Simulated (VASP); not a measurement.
# Li3Ca (P1) in VASP: further runs

Runs on Li3Ca. Level: PBEsol+D3(BJ). Tasks: single point.

Program: VASP 6.6.1. These are calculated values, not measurements. Logs are shortened: lines on timing, memory, paths and dates and some standing lists are left out, and cuts for length are marked.

## Step 1: The cell of the first run

The typed cell holds 8 atoms: a = 11.796 Å, b = 5.898 Å, c = 5.898 Å, α = 133.42°, β = 133.42°, γ = 68.00°.

## Step 2: Single point, PBEsol+D3(BJ)

Contents of INCAR:

```
PREC     = Accurate       # precision mode
ENCUT    = 650            # plane-wave cutoff, eV
EDIFF    = 1E-6           # SCF threshold, eV
ISMEAR   = -1             # smearing method
SIGMA    = 0.1            # smearing width, eV
LREAL    = False          # projectors in reciprocal space
LASPH    = True           # aspherical terms in the spheres
NELM     = 120            # most SCF steps
ALGO     = Normal         # electronic algorithm
ISIF     = 2              # what is computed and relaxed
LWAVE    = False          # write WAVECAR
LCHARG   = False          # write CHGCAR
GGA      = PS             # functional
IVDW     = 12             # dispersion correction
NBANDS   = 29             # bands
GGA_COMPAT= False
```

Contents of KPOINTS:

```
regular mesh
0
Gamma
  3 3 3
```

Contents of POSCAR:

```
Li3Ca
1.0
   -4.6640960000      4.6640960000      9.7793360000
    2.3320480000     -2.3320480000      4.8896680000
    2.3320480000      2.3320480000     -4.8896680000
Li Ca
6 2
Direct
    0.3746462275      0.2502066728      0.5035372342
    0.1250304277      0.7483773566      0.4995184490
    0.2504807909      0.4999626744      0.0002939476
    0.8745403895      0.2502992359      0.4984372106
    0.6252595138      0.7480623887      0.4992667389
    0.7521893292      0.4999711591      0.0018848240
   -0.0004547223     -0.0004712033     -0.0019900963
    0.5000843688      0.0011554239      0.0014660933
```

Potentials or basis: VASP PAW PBE potentials, release 64 (Li_sv, Ca_sv).

On the command line:

```bash
$ cat potpaw_PBE.64/Li_sv/POTCAR potpaw_PBE.64/Ca_sv/POTCAR > POTCAR
$ mpirun -np 1 vasp_std > vasp.out
```

OUTCAR:

```text
PREC = Accurate
   ENCUT = 650
   EDIFF = 1E-6
   ISMEAR = -1
   LREAL = False
   LASPH = True
   NELM = 120
   ISIF = 2
   GGA = PS
   IVDW = 12
 IVDW          = 12

 ion  position               nearest neighbor table
   1  0.375  0.250  0.504-
   2  0.125  0.748  0.500-
   3  0.250  0.500  0.000-
   4  0.875  0.250  0.498-
   5  0.625  0.748  0.499-
   6  0.752  0.500  0.002-
   7  1.000  1.000  0.998-
   8  0.500  0.001  0.001-

  LATTYP: Found a base centered monoclinic cell.
 ALAT       =    10.8346298552
 B/A-ratio  =     0.4304804190
 C/A-ratio  =     0.8609608380
 COS(beta)  =    -0.4304804190

  Lattice vectors:

 A1 = (  -2.3320480000,  -2.3320480000,   4.8896680000)
 A2 = (   2.3320480000,  -2.3320480000,   4.8896680000)
 A3 = (   0.0000000000,   9.3281920000,   0.0000000000)

Analysis of symmetry for initial positions (statically):
=====================================================================
 Subroutine PRICEL returns:
 Original cell was already a primitive cell.

 Routine SETGRP: Setting up the symmetry group for a
 base centered monoclinic supercell.

 Subroutine GETGRP returns: Found  1 space group operations
 (whereof  1 operations were pure point group operations)
 out of a pool of  4 trial point group operations.

The static configuration has the point symmetry C_1 .

Analysis of symmetry for dynamics (positions and initial velocities):
=====================================================================
 Subroutine PRICEL returns:
 Original cell was already a primitive cell.

 Routine SETGRP: Setting up the symmetry group for a
 base centered monoclinic supercell.

 Subroutine GETGRP returns: Found  1 space group operations
 (whereof  1 operations were pure point group operations)
 out of a pool of  4 trial point group operations.

The dynamic configuration has the point symmetry C_1 .

 Subroutine INISYM returns: Found  1 space group operations
 (whereof  1 operations are pure point group operations),
 and found     1 'primitive' translations

----------------------------------------------------------------------------------------

                                     Primitive cell

  volume of cell :     212.7376

  direct lattice vectors                    reciprocal lattice vectors
    -4.664096000  4.664096000  9.779336000     0.000000000  0.107201910  0.051128216
     2.332048000 -2.332048000  4.889668000     0.214403820  0.000000000  0.102256431
     2.332048000  2.332048000 -4.889668000     0.214403820  0.214403820  0.000000000

  length of vectors
    11.795888928  5.897944464  5.897944464     0.118770131  0.237540262  0.303212790

  position of ions in fractional coordinates (direct lattice)
     0.374646228  0.250206673  0.503537234
     0.125030428  0.748377357  0.499518449
     0.250480791  0.499962674  0.000293948
     0.874540389  0.250299236  0.498437211
     0.625259514  0.748062389  0.499266739
     0.752189329  0.499971159  0.001884824
     0.999545278  0.999528797  0.998009904
     0.500084369  0.001155424  0.001466093

  ion indices of the primitive-cell ions
   primitive index   ion index
                 1           1
                 2           2
                 3           3
                 4           4
                 5           5
                 6           6
                 7           7
                 8           8

----------------------------------------------------------------------------------------

 KPOINTS: regular mesh

Automatic generation of k-mesh.
 Grid dimensions read from file:
 generate k-points for:    3    3    3

 Generating k-lattice:

  Cartesian coordinates                     Fractional coordinates (reciprocal lattice)
     0.000000000  0.035733970  0.017042739     0.333333333  0.000000000 -0.000000000
     0.071467940  0.000000000  0.034085477     0.000000000  0.333333333 -0.000000000
     0.071467940  0.071467940  0.000000000     0.000000000  0.000000000  0.333333333

  Length of vectors
     0.039590044  0.079180087  0.101070930

  Shift w.r.t. Gamma in fractional coordinates (k-lattice)
     0.000000000  0.000000000  0.000000000

 Subroutine IBZKPT returns following result:
 ===========================================

 Found     14 irreducible k-points:

 Following reciprocal coordinates:
            Coordinates               Weight
  0.000000  0.000000  0.000000      1.000000
  0.333333 -0.000000  0.000000      2.000000
 -0.000000  0.333333  0.000000      2.000000
  0.333333 -0.000000  0.333333      2.000000
  0.333333  0.333333  0.000000      2.000000
 -0.000000  0.000000  0.333333      2.000000
 -0.333333  0.333333  0.000000      2.000000
 -0.333333  0.000000  0.333333      2.000000
 -0.000000  0.333333  0.333333      2.000000
 -0.333333  0.333333  0.333333      2.000000
  0.333333  0.333333  0.333333      2.000000
  0.000000 -0.333333  0.333333      2.000000
  0.333333 -0.333333  0.333333      2.000000
 -0.333333 -0.333333  0.333333      2.000000
   k-points           NKPTS =     14   k-points in BZ     NKDIM =     14   number of bands    NBANDS=     29
   number of dos      NEDOS =    301   number of ions     NIONS =      8
   total plane-waves  NPLWV = 245000
   dimension x,y,z NGX =    98 NGY =   50 NGZ =   50
   dimension x,y,z NGXF=   196 NGYF=  100 NGZF=  100
   ions per type =               6   2
   NGX,Y,Z   is equivalent  to a cutoff of  13.81, 14.09, 14.09 a.u.
   NGXF,Y,Z  is equivalent  to a cutoff of  27.62, 28.19, 28.19 a.u.
 SYSTEM =  unknown system
   PREC   = accura    normal or accurate (medium, high low for compatibility)
   ISTART =      0    job   : 0-new  1-cont  2-samecut
   ICHARG =      2    charge: 1-file 2-atom 10-const
   ISPIN  =      1    spin polarized calculation?
   LNONCOLLINEAR =      F non collinear calculations
   LSORBIT =      F    spin-orbit coupling
   LASPH  =      T    aspherical Exc in radial PAW
   ENCUT  =  650.0 eV  47.77 Ry    6.91 a.u.  24.52 12.26 12.26*2*pi/ulx,y,z
   NELM   =    120;   NELMIN=  2; NELMDL= -5     # of ELM steps
   EDIFF  = 0.1E-05   stopping-criterion for ELM
   LREAL  =      F    real-space projection
   EDIFFG = 0.1E-04   stopping-criterion for IOM
   NSW    =      0    number of steps for IOM
   IBRION =     -1    ionic relax: 0-MD 1-quasi-New 2-CG
   NFREE  =      0    steps in history (QN), initial steepest desc. (CG)
   ISIF   =      2    stress and relaxation
   ISYM   =      2    0-nonsym 1-usesym 2-fastsym
   POTIM  = 0.5000    time-step for ionic-motion
   TEBEG  =    0.0;   TEEND  =   0.0 temperature during run
   PSTRESS=    0.0 pullay stress
   NELECT =      38.0000    total number of electrons
   NUPDOWN=      -1.0000    fix difference up-down
   EMIN   =  10.00;   EMAX   =-10.00  energy-range for DOS
   EFERMI =   0.00;   METHOD = LEGACY
   ISMEAR =    -1;   SIGMA  =   0.10  broadening in eV -4-tet -1-fermi 0-gaus
   EFERMI_NEDOS =   21; number of points for ismear=-14 and -15
   IALGO  =     38    algorithm
   IMIX   =      4    mixing-type and parameters
     AMIX     =   0.40;   BMIX     =  1.00
     AMIX_MAG =   1.60;   BMIX_MAG =  1.00
  volume/ion in A,a.u.               =      26.59       179.45
  Fermi-wavevector in a.u.,A,eV,Ry     =   0.921979  1.742289 11.565580  0.850046
  Thomas-Fermi vector in A             =   2.047456
   LORBIT       =      0    0 simple, 1 ext, 2 COOP (PROOUT), +10 PAW based schemes
   GGA     = PS    functional components
   LHFCALC =     F    Hartree Fock is set to
   AEXX    =    0.0000 exact exchange contribution
   IVDW    =    12    specifies the selected vdW correction
   LEPSILON=     F    determine dielectric tensor
   LRPA    =     F    only Hartree local field effects (RPA)
 non-spin polarized calculation
  energy-cutoff  :      650.00
  volume of cell :      212.74
 maximum number of plane-waves:      8025
 NGX is ok and might be reduce to    98
   NGX = 49   NGY = 25   NGZ = 25

 number of electron      37.9999996 magnetization

 Free energy of the ion-electron system (eV)
  ---------------------------------------------------
  ext. energy  EPLUGINS =         0.00000000
  ---------------------------------------------------
  free energy    TOTEN  =       -15.77157947 eV

  energy without entropy =      -15.58006307  energy(sigma->0) =      -15.67582127

 E-fermi :   0.9751     XC(G=0):  -7.2517

 val. band max:        0.9260469050   @ k =  -0.0000   0.3333   0.0000
 cond. band min:       1.0552801479   @ k =  -0.0000   0.3333   0.0000
 fundamental gap:      0.1292332428
 Fermi energy:         0.9750811247

 k-point     1 :       0.0000    0.0000    0.0000
  band No.  band energies     occupation
      1     -45.0091      2.00000
      2     -45.0054      2.00000
      3     -45.0028      2.00000
      4     -44.9993      2.00000
      5     -44.8855      2.00000
      6     -44.8845      2.00000
[... 21 lines left out ...]
     28       3.7998      0.00000
     29       4.1413      0.00000

 k-point     2 :       0.3333   -0.0000    0.0000
  band No.  band energies     occupation
      1     -45.0091      2.00000
      2     -45.0056      2.00000
      3     -45.0026      2.00000
      4     -44.9993      2.00000
      5     -44.8855      2.00000
      6     -44.8845      2.00000
[... 21 lines left out ...]
     28       3.2794      0.00000
     29       4.0995      0.00000

 k-point     3 :      -0.0000    0.3333    0.0000
  band No.  band energies     occupation
      1     -45.0085      2.00000
      2     -45.0055      2.00000
      3     -45.0025      2.00000
      4     -44.9999      2.00000
      5     -44.8855      2.00000
      6     -44.8845      2.00000
[... 21 lines left out ...]
     28       3.1475      0.00000
     29       4.1118      0.00000

 k-point     4 :       0.3333   -0.0000    0.3333
  band No.  band energies     occupation
      1     -45.0085      2.00000
      2     -45.0055      2.00000
      3     -45.0025      2.00000
      4     -44.9999      2.00000
      5     -44.8855      2.00000
      6     -44.8845      2.00000
[... 21 lines left out ...]
     28       3.1514      0.00000
     29       4.0871      0.00000

 k-point     5 :       0.3333    0.3333    0.0000
  band No.  band energies     occupation
      1     -45.0085      2.00000
      2     -45.0056      2.00000
      3     -45.0025      2.00000
      4     -44.9999      2.00000
      5     -44.8855      2.00000
      6     -44.8845      2.00000
[... 21 lines left out ...]
     28       3.2395      0.00000
     29       4.1946      0.00000
[... 190 lines left out ...]
     28       3.5023      0.00000
     29       4.0109      0.00000

 k-point    12 :       0.0000   -0.3333    0.3333
  band No.  band energies     occupation
      1     -45.0091      2.00000
      2     -45.0055      2.00000
      3     -45.0026      2.00000
      4     -44.9993      2.00000
      5     -44.8855      2.00000
      6     -44.8845      2.00000
[... 21 lines left out ...]
     28       3.5883      0.00000
     29       3.7177      0.00000

 k-point    13 :       0.3333   -0.3333    0.3333
  band No.  band energies     occupation
      1     -45.0091      2.00000
      2     -45.0054      2.00000
      3     -45.0028      2.00000
      4     -44.9993      2.00000
      5     -44.8855      2.00000
      6     -44.8845      2.00000
[... 21 lines left out ...]
     28       3.8153      0.00000
     29       3.8235      0.00000

 k-point    14 :      -0.3333   -0.3333    0.3333
  band No.  band energies     occupation
      1     -45.0090      2.00000
      2     -45.0055      2.00000
      3     -45.0026      2.00000
      4     -44.9993      2.00000
      5     -44.8855      2.00000
      6     -44.8845      2.00000
[... 21 lines left out ...]
     28       3.5105      0.00000
     29       4.0029      0.00000

------------------------ aborting loop because EDIFF is reached ----------------------------------------

 Edisp (eV)   -1.32314

 E8    (eV) :    -0.8907

  FORCE on cell =-STRESS in cart. coord.  units (eV):
  Direction    XX          YY          ZZ          XY          YZ          ZX
  --------------------------------------------------------------------------------------
  -------------------------------------------------------------------------------------
  Total      -0.95979    -2.41389    -2.48762     0.00075     0.15505     0.02578
  in kB      -7.22838   -18.17958   -18.73486     0.00568     1.16772     0.19416
  external pressure =      -14.71 kB  Pullay stress =        0.00 kB

 VOLUME and BASIS-vectors are now :
 -----------------------------------------------------------------------------
  energy-cutoff  :      650.00
  volume of cell :      212.74
      direct lattice vectors                 reciprocal lattice vectors
    -4.664096000  4.664096000  9.779336000     0.000000000  0.107201910  0.051128216
     2.332048000 -2.332048000  4.889668000     0.214403820  0.000000000  0.102256431
     2.332048000  2.332048000 -4.889668000     0.214403820  0.214403820  0.000000000

 POSITION                                       TOTAL-FORCE (eV/Angst)
 -----------------------------------------------------------------------------------
      0.01038      2.33817      2.42509        -0.010989     -0.000607      0.029085
      2.32700      0.00280      2.43955         0.004154     -0.003485      0.011880
     -0.00164      0.00301      4.89275         0.005225     -0.009770     -0.005974
     -2.33285      4.65761      7.33911        -0.004251      0.004802      0.001261
     -0.00744      2.33607      7.33115         0.012246     -0.002878      0.004471
     -2.33793      2.34672      9.79139         0.011005     -0.028087     -0.005437
     -0.00362      4.65843      9.78232         0.000496      0.020272     -0.011429
     -2.32633      2.33317      4.88897        -0.017887      0.019752     -0.023856
 -----------------------------------------------------------------------------------
    total drift:                               -0.000169      0.000303     -0.000689

  FREE ENERGIE OF THE ION-ELECTRON SYSTEM (eV)
  ---------------------------------------------------
  free  energy   TOTEN  =       -17.0947235830 eV

  energy  without entropy=      -16.9032071812  energy(sigma->0) =      -16.99896538
```

It took 2.9 min on 1 thread of Intel Xeon Platinum 8259CL at 2.50GHz (Skylake/Cascade Lake), shared host; peak memory 0.53 GiB.

What came out:

| Item | Value |
| --- | --- |
| Free energy | -17.0947 eV |
| Pressure | -1.5 GPa |
| Largest force | 0.036 eV/Å |
| Band gap on the k mesh | zero (bands 19 and 20 overlap by 1.16 eV) |
| Dispersion energy per atom | -0.165 eV |

Forces in eV/Å, atoms in the order of the input:
```
Li  -0.011 -0.001  0.029
Li   0.004 -0.003  0.012
Li   0.005 -0.010 -0.006
Li  -0.004  0.005  0.001
Li   0.012 -0.003  0.004
Li   0.011 -0.028 -0.005
Ca   0.000  0.020 -0.011
Ca  -0.018  0.020 -0.024
```

Caveat: the k points lie up to 0.50 Å⁻¹ apart, too coarse for converged energies and pressures of a metal; three body term missing; the PAW data sets were made with another functional, which shifts forces and pressure a little.

## Step 3: Single point, PBEsol+D3(BJ)

Contents of INCAR:

```
ALGO = Normal
EDIFF = 1E-6
ENCUT = 650
GGA = PS
GGA_COMPAT = F
ISIF = 2
ISMEAR = -1
IVDW = 12
LASPH = T
LCHARG = F
LREAL = F
LWAVE = F
NBANDS = 29
NELM = 120
PREC = Accurate
SIGMA = 0.1
```

Contents of KPOINTS:

```
k-points
0
Gamma
  3 3 3
```

Contents of POSCAR:

```
Li3Ca
1.0
   -4.6614420000      4.6614420000      9.7737710000
    2.3307210000     -2.3307210000      4.8868850000
    2.3307210000      2.3307210000     -4.8868850000
Li Ca
6 2
Direct
    0.3741012495      0.2508349462      0.5082015394
    0.1251300806      0.7466351027      0.4990513665
    0.2510089933      0.4998184526      0.0003580437
    0.8737384784      0.2503629736      0.4957122710
    0.6256994214      0.7457469438      0.4984515521
    0.7549879114      0.5002481463      0.0046313995
   -0.0011363692     -0.0011447612     -0.0047281506
    0.5001630230      0.0027553371      0.0035568393
```

Potentials or basis: VASP PAW PBE potentials, release 64 (Li_sv, Ca_sv).

On the command line:

```bash
$ cat potpaw_PBE.64/Li_sv/POTCAR potpaw_PBE.64/Ca_sv/POTCAR > POTCAR
$ mpirun -np 1 vasp_std > vasp.out
```

Wall time 2.8 min (1 thread of Intel Xeon Platinum 8259CL at 2.50GHz (Skylake/Cascade Lake), shared host); peak memory 0.52 GiB.

The run converged. Its results:

```
Free energy                : -17.0941 eV
Pressure                   : -1.4 GPa
Largest force              : 0.080 eV/Å
Band gap on the k mesh     : zero (bands 19 and 20 overlap by 1.16 eV)
Dispersion energy per atom : -0.166 eV
```

Forces in eV/Å, atoms in the order of the input:
```
Li  -0.026 -0.002  0.063
Li   0.008 -0.008  0.027
Li   0.014 -0.022 -0.014
Li  -0.008  0.012  0.001
Li   0.029 -0.007  0.010
Li   0.022 -0.065 -0.011
Ca   0.002  0.047 -0.023
Ca  -0.041  0.044 -0.052
```

Stress tensor (GPa, compression positive):
```
-0.71  0.00  0.04
 0.00 -1.79  0.13
 0.04  0.13 -1.85
```

Levels at points of the mesh, in eV from the Fermi level:
```csv
k point,band 15,band 16,band 17,band 18,band 19,band 20,band 21,band 22,band 23,band 24
"(0.00, 0.00, 0.00)",-3.64,-2.03,-1.55,-0.09,0.94,1.08,1.13,1.23,1.38,1.39
```

Caveat: the k points lie up to 0.50 Å⁻¹ apart, too coarse for converged energies and pressures of a metal; three body term missing; the PAW data sets were made with another functional, which shifts forces and pressure a little.

(Part 1 of 2 ends here.)
